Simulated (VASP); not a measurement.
# HfRu (Pm-3m) in VASP: relaxation of cell and atoms with r2SCAN

Aim: the relaxation of cell and atoms of HfRu with r2SCAN.

Everything below comes from runs of VASP 6.6.1. Logs are shortened: lines on timing, memory, paths and dates and some standing lists are left out, and cuts for length are marked.

### 1 The cell of the first run

It takes space group Pm-3m (No. 221, cubic). Conventional cell: a = 3.233 Å, b = 3.233 Å, c = 3.233 Å, α = 90.00°, β = 90.00°, γ = 90.00°. Hf (site symmetry m-3m) has 8 Ru at 2.80 Å and 6 Hf at 3.23 Å within 3.7 Å. Ru (site symmetry m-3m) has 8 Hf at 2.80 Å and 6 Ru at 3.23 Å within 3.7 Å.

### 2 Relaxation of cell and atoms, r2SCAN

Input file POSCAR:

```
HfRu
1.0
    3.2330000000      0.0000000000      0.0000000000
    0.0000000000      3.2330000000      0.0000000000
    0.0000000000      0.0000000000      3.2330000000
Hf Ru
1 1
Direct
    0.0000000000      0.0000000000      0.0000000000
    0.5000000000      0.5000000000      0.5000000000
```

Input file INCAR.step1:

```
SYSTEM = HfRu
ALGO     = Normal         ! electronic algorithm
EDIFF    = 1E-4           ! SCF threshold, eV
ENCUT    = 600            ! plane-wave cutoff, eV
GGA      = PE             ! functional
ISMEAR   = -1             ! smearing method
LASPH    = .TRUE.         ! aspherical terms in the spheres
LCHARG   = .FALSE.        ! write CHGCAR
LREAL    = .FALSE.        ! projectors in reciprocal space
LWAVE    = .TRUE.         ! write WAVECAR
NELM     = 100            ! most SCF steps
PREC     = Accurate       ! precision mode
SIGMA    = 0.05           ! smearing width, eV
```

Input file INCAR.step2:

```
SYSTEM = HfRu
ALGO     = Normal         ! electronic algorithm
EDIFF    = 1E-6           ! SCF threshold, eV
EDIFFG   = -0.03          ! ionic threshold
ENCUT    = 600            ! plane-wave cutoff, eV
IBRION   = 2              ! ionic algorithm
ISIF     = 3              ! what is computed and relaxed
ISMEAR   = -1             ! smearing method
ISTART   = 1            
LASPH    = .TRUE.         ! aspherical terms in the spheres
LCHARG   = .FALSE.        ! write CHGCAR
LMIXTAU  = .TRUE.       
LREAL    = .FALSE.        ! projectors in reciprocal space
LWAVE    = .FALSE.        ! write WAVECAR
METAGGA  = R2SCAN         ! meta-GGA
NELM     = 100            ! most SCF steps
NSW      = 80             ! ionic steps
PREC     = Accurate       ! precision mode
SIGMA    = 0.05           ! smearing width, eV
```

Input file KPOINTS:

```
k-points
0
G
  14 14 14
  0 0 0
```

Potentials or basis: VASP PAW PBE potentials, release 64 (Hf_pv, Ru_pv).

Run with:

```bash
$ cat potpaw_PBE.64/Hf_pv/POTCAR potpaw_PBE.64/Ru_pv/POTCAR > POTCAR
$ cp INCAR.step1 INCAR
$ mpirun -np 1 vasp_std > vasp.out
$ cp INCAR.step2 INCAR
$ mpirun -np 1 vasp_std > vasp.out
```

OUTCAR:

```text
SYSTEM = HfRu
   EDIFF = 1E-6
   EDIFFG = -0.03
   ENCUT = 600
   IBRION = 2
   ISIF = 3
   ISMEAR = -1
   ISTART = 1
   LASPH = .TRUE.
   LREAL = .FALSE.
   METAGGA = R2SCAN
   NELM = 100
   NSW = 80
   PREC = Accurate

 ion  position               nearest neighbor table
   1  0.000  0.000  0.000-   2 2.80   2 2.80   2 2.80   2 2.80   2 2.80   2 2.80   2 2.80   2 2.80

   2  0.500  0.500  0.500-   1 2.80   1 2.80   1 2.80   1 2.80   1 2.80   1 2.80   1 2.80   1 2.80

  LATTYP: Found a simple cubic cell.
 ALAT       =     3.2330000000

  Lattice vectors:

 A1 = (   3.2330000000,   0.0000000000,   0.0000000000)
 A2 = (   0.0000000000,   3.2330000000,   0.0000000000)
 A3 = (   0.0000000000,   0.0000000000,   3.2330000000)

Analysis of symmetry for initial positions (statically):
=====================================================================
 Subroutine PRICEL returns:
 Original cell was already a primitive cell.

 Routine SETGRP: Setting up the symmetry group for a
 simple cubic supercell.

 Subroutine GETGRP returns: Found 48 space group operations
 (whereof 48 operations were pure point group operations)
 out of a pool of 48 trial point group operations.

The static configuration has the point symmetry O_h .

Analysis of symmetry for dynamics (positions and initial velocities):
=====================================================================
 Subroutine PRICEL returns:
 Original cell was already a primitive cell.

 Routine SETGRP: Setting up the symmetry group for a
 simple cubic supercell.

 Subroutine GETGRP returns: Found 48 space group operations
 (whereof 48 operations were pure point group operations)
 out of a pool of 48 trial point group operations.

The dynamic configuration has the point symmetry O_h .

 Subroutine INISYM returns: Found 48 space group operations
 (whereof 48 operations are pure point group operations),
 and found     1 'primitive' translations

----------------------------------------------------------------------------------------

                                     Primitive cell

  volume of cell :      33.7923

  direct lattice vectors                    reciprocal lattice vectors
     3.233000000  0.000000000  0.000000000     0.309310238  0.000000000  0.000000000
     0.000000000  3.233000000  0.000000000     0.000000000  0.309310238  0.000000000
     0.000000000  0.000000000  3.233000000     0.000000000  0.000000000  0.309310238

  length of vectors
     3.233000000  3.233000000  3.233000000     0.309310238  0.309310238  0.309310238

  position of ions in fractional coordinates (direct lattice)
     0.000000000  0.000000000  0.000000000
     0.500000000  0.500000000  0.500000000

  ion indices of the primitive-cell ions
   primitive index   ion index
                 1           1
                 2           2

----------------------------------------------------------------------------------------

 KPOINTS: k-points

Automatic generation of k-mesh.
 Grid dimensions read from file:
 generate k-points for:   14   14   14

 Generating k-lattice:

  Cartesian coordinates                     Fractional coordinates (reciprocal lattice)
     0.022093588  0.000000000  0.000000000     0.071428571  0.000000000  0.000000000
     0.000000000  0.022093588  0.000000000     0.000000000  0.071428571  0.000000000
     0.000000000  0.000000000  0.022093588     0.000000000  0.000000000  0.071428571

  Length of vectors
     0.022093588  0.022093588  0.022093588

  Shift w.r.t. Gamma in fractional coordinates (k-lattice)
     0.000000000  0.000000000  0.000000000

 Subroutine IBZKPT returns following result:
 ===========================================

 Found    120 irreducible k-points:

 Following reciprocal coordinates:
            Coordinates               Weight
  0.000000  0.000000  0.000000      1.000000
  0.071429  0.000000  0.000000      6.000000
  0.142857  0.000000  0.000000      6.000000
  0.214286  0.000000  0.000000      6.000000
  0.285714  0.000000  0.000000      6.000000
  0.357143  0.000000  0.000000      6.000000
[... 16 lines left out ...]
  0.285714  0.214286  0.000000     24.000000
  0.357143  0.214286  0.000000     24.000000
 [... further k-points ...]
   k-points           NKPTS =    120   k-points in BZ     NKDIM =    120   number of bands    NBANDS=     16
   number of dos      NEDOS =    301   number of ions     NIONS =      2
   total plane-waves  NPLWV =  21952
   dimension x,y,z NGX =    28 NGY =   28 NGZ =   28
   dimension x,y,z NGXF=    56 NGYF=   56 NGZF=   56
   ions per type =               1   1
   NGX,Y,Z   is equivalent  to a cutoff of  14.40, 14.40, 14.40 a.u.
   NGXF,Y,Z  is equivalent  to a cutoff of  28.80, 28.80, 28.80 a.u.
 SYSTEM =  HfRu
   PREC   = accura    normal or accurate (medium, high low for compatibility)
   ISTART =      1    job   : 0-new  1-cont  2-samecut
   ICHARG =      0    charge: 1-file 2-atom 10-const
   ISPIN  =      1    spin polarized calculation?
   LNONCOLLINEAR =      F non collinear calculations
   LSORBIT =      F    spin-orbit coupling
   LASPH  =      T    aspherical Exc in radial PAW
   ENCUT  =  600.0 eV  44.10 Ry    6.64 a.u.   6.46  6.46  6.46*2*pi/ulx,y,z
   NELM   =    100;   NELMIN=  2; NELMDL=  0     # of ELM steps
   EDIFF  = 0.1E-05   stopping-criterion for ELM
   LREAL  =      F    real-space projection
   EDIFFG = -.3E-01   stopping-criterion for IOM
   NSW    =     80    number of steps for IOM
   IBRION =      2    ionic relax: 0-MD 1-quasi-New 2-CG
   NFREE  =      1    steps in history (QN), initial steepest desc. (CG)
   ISIF   =      3    stress and relaxation
   ISYM   =      2    0-nonsym 1-usesym 2-fastsym
   POTIM  = 0.5000    time-step for ionic-motion
   TEBEG  =    0.0;   TEEND  =   0.0 temperature during run
   PSTRESS=    0.0 pullay stress
   NELECT =      24.0000    total number of electrons
   NUPDOWN=      -1.0000    fix difference up-down
   EMIN   =  10.00;   EMAX   =-10.00  energy-range for DOS
   EFERMI =   0.00;   METHOD = LEGACY
   ISMEAR =    -1;   SIGMA  =   0.05  broadening in eV -4-tet -1-fermi 0-gaus
   EFERMI_NEDOS =   21; number of points for ismear=-14 and -15
   IALGO  =     38    algorithm
   IMIX   =      4    mixing-type and parameters
     AMIX     =   0.40;   BMIX     =  1.00
     AMIX_MAG =   1.60;   BMIX_MAG =  1.00
  volume/ion in A,a.u.               =      16.90       114.02
  Fermi-wavevector in a.u.,A,eV,Ry     =   1.460628  2.760186 29.027123  2.133433
  Thomas-Fermi vector in A             =   2.577055
   LORBIT       =      0    0 simple, 1 ext, 2 COOP (PROOUT), +10 PAW based schemes
   METAGGA = R2SCAN    functional components
   LHFCALC =     F    Hartree Fock is set to
   AEXX    =    0.0000 exact exchange contribution
   IVDW    =     0    specifies the selected vdW correction
   LEPSILON=     F    determine dielectric tensor
   LRPA    =     F    only Hartree local field effects (RPA)
 conjugate gradient relaxation of ions
 non-spin polarized calculation
  energy-cutoff  :      600.00
  volume of cell :       33.79
 maximum number of plane-waves:      1145
 NGX is ok and might be reduce to    28
   NGX = 13   NGY = 13   NGZ = 13

--------------------------------------- Ionic step        1  -------------------------------------------

 number of electron      24.0000002 magnetization

 Free energy of the ion-electron system (eV)
  ---------------------------------------------------
  ext. energy  EPLUGINS =         0.00000000
  ---------------------------------------------------
  free energy    TOTEN  =       -72.38247131 eV

  energy without entropy =      -72.37977976  energy(sigma->0) =      -72.38112553

------------------------ aborting loop because EDIFF is reached ----------------------------------------

  FORCE on cell =-STRESS in cart. coord.  units (eV):
  Direction    XX          YY          ZZ          XY          YZ          ZX
  --------------------------------------------------------------------------------------
  -------------------------------------------------------------------------------------
  Total       -0.3081907     -0.3081907     -0.3081907     -0.0000000      0.0000000     -0.0000000
  in kB      -14.6121114    -14.6121114    -14.6121114     -0.0000000      0.0000000     -0.0000000
  external PRESSURE =     -14.6121114 kB  Pullay stress =       0.0000000 kB
[... 57 lines left out ...]
  energy  without entropy=      -72.3748783320  energy(sigma->0) =      -72.37642422

--------------------------------------- Ionic step        3  -------------------------------------------

 number of electron      24.0000004 magnetization

 Free energy of the ion-electron system (eV)
  ---------------------------------------------------
  ext. energy  EPLUGINS =         0.00000000
  ---------------------------------------------------
  free energy    TOTEN  =       -72.38347206 eV

  energy without entropy =      -72.38066828  energy(sigma->0) =      -72.38207017

 E-fermi :   8.6156     XC(G=0): -13.8324

 val. band max:        8.5976852997   @ k =   0.5000   0.3571   0.0000
 cond. band min:       8.6792239292   @ k =   0.5000   0.1429   0.0000
 fundamental gap:      0.0815386295
 Fermi energy:         8.6156463748

 k-point     1 :       0.0000    0.0000    0.0000
  band No.  band energies     occupation
      1     -35.4720      2.00000
      2     -35.4720      2.00000
      3     -35.4720      2.00000
      4     -23.1096      2.00000
      5     -23.1096      2.00000
      6     -23.1096      2.00000
[... 8 lines left out ...]
     15      14.5153      0.00000
     16      14.5153      0.00000
[... 420 lines left out ...]
  band No.  band energies     occupation
      1     -35.5474      2.00000
      2     -35.5023      2.00000
      3     -35.4566      2.00000
      4     -23.4211      2.00000
      5     -23.2383      2.00000
      6     -23.0882      2.00000
[... 8 lines left out ...]
     15      11.1073      0.00000
     16      11.7302      0.00000

 [... further k-points ...]

------------------------ aborting loop because EDIFF is reached ----------------------------------------

  FORCE on cell =-STRESS in cart. coord.  units (eV):
  Direction    XX          YY          ZZ          XY          YZ          ZX
  --------------------------------------------------------------------------------------
  -------------------------------------------------------------------------------------
  Total       -0.0127323     -0.0127323     -0.0127323      0.0000000      0.0000000     -0.0000000
  in kB       -0.6077236     -0.6077236     -0.6077236      0.0000000      0.0000000     -0.0000000
  external PRESSURE =      -0.6077236 kB  Pullay stress =       0.0000000 kB
[... 17 lines left out ...]
  FREE ENERGIE OF THE ION-ELECTRON SYSTEM (eV)
  ---------------------------------------------------
  free  energy   TOTEN  =       -72.3834720614 eV

  energy  without entropy=      -72.3806682817  energy(sigma->0) =      -72.38207017

 reached required accuracy - stopping structural energy minimisation
```

It took 8.4 min on 1 thread of AMD EPYC 9R45 (Zen 5), shared host; peak memory 0.21 GiB.

What came out:

```
Free energy                           : -72.3835 eV
Relaxed volume                        : 16.78 Å³/atom
Relaxed cell                          : a = 3.226 Å, b = 3.226 Å, c = 3.226 Å, α = 90.00°, β = 90.00°, γ = 90.00°
Space group after relaxing (to 0.1 Å) : Pm-3m (No. 221)
Energy gained by relaxing             : 0.5 meV/atom
Ionic steps                           : 3
Pressure after relaxing               : -0.1 GPa
Band gap on the k mesh                : zero (bands 12 and 13 overlap by 1.74 eV)
```

The path:
```
step  energy change (eV)  largest force (eV/Å)  pressure (GPa)  volume (Å³)
   1              0.0000                0.0000           -1.46        33.79
   2              0.0045                0.0000            3.41        33.04
   3             -0.0010                0.0000           -0.06        33.57
```

Final structure:
```xyz
2
Lattice="3.2258 0.0000 0.0000 0.0000 3.2258 0.0000 0.0000 0.0000 3.2258" Properties=species:S:1:pos:R:3 pbc="T T T"
Hf    0.0000    0.0000    0.0000
Ru    1.6129    1.6129    1.6129
```

Levels at points of the mesh, in eV from the Fermi level:
| k point | band 9 | band 10 | band 11 | band 12 | band 13 | band 14 | band 15 | band 16 |
| --- | --- | --- | --- | --- | --- | --- | --- | --- |
| (0.00, 0.00, 0.00) | -5.21 | -1.85 | -1.85 | -1.85 | 2.30 | 2.30 | 5.90 | 5.90 |
| (0.50, 0.00, 0.00) | -3.44 | -2.06 | -2.06 | -1.14 | -0.90 | 1.23 | 1.57 | 1.57 |
| (0.50, 0.50, 0.00) | -3.44 | -3.44 | 0.09 | 0.84 | 1.04 | 1.04 | 2.98 | 5.83 |
| (0.50, 0.50, 0.50) | -3.35 | -1.97 | -1.97 | -1.97 | 0.17 | 0.17 | 6.60 | 6.60 |

Caveat: the PAW data sets were made with another functional, which shifts forces and pressure a little; spin-orbit coupling is left out, which moves the levels of the heavy elements.

The gap in the log of VASP goes by the Fermi energy; the results here count the filled bands.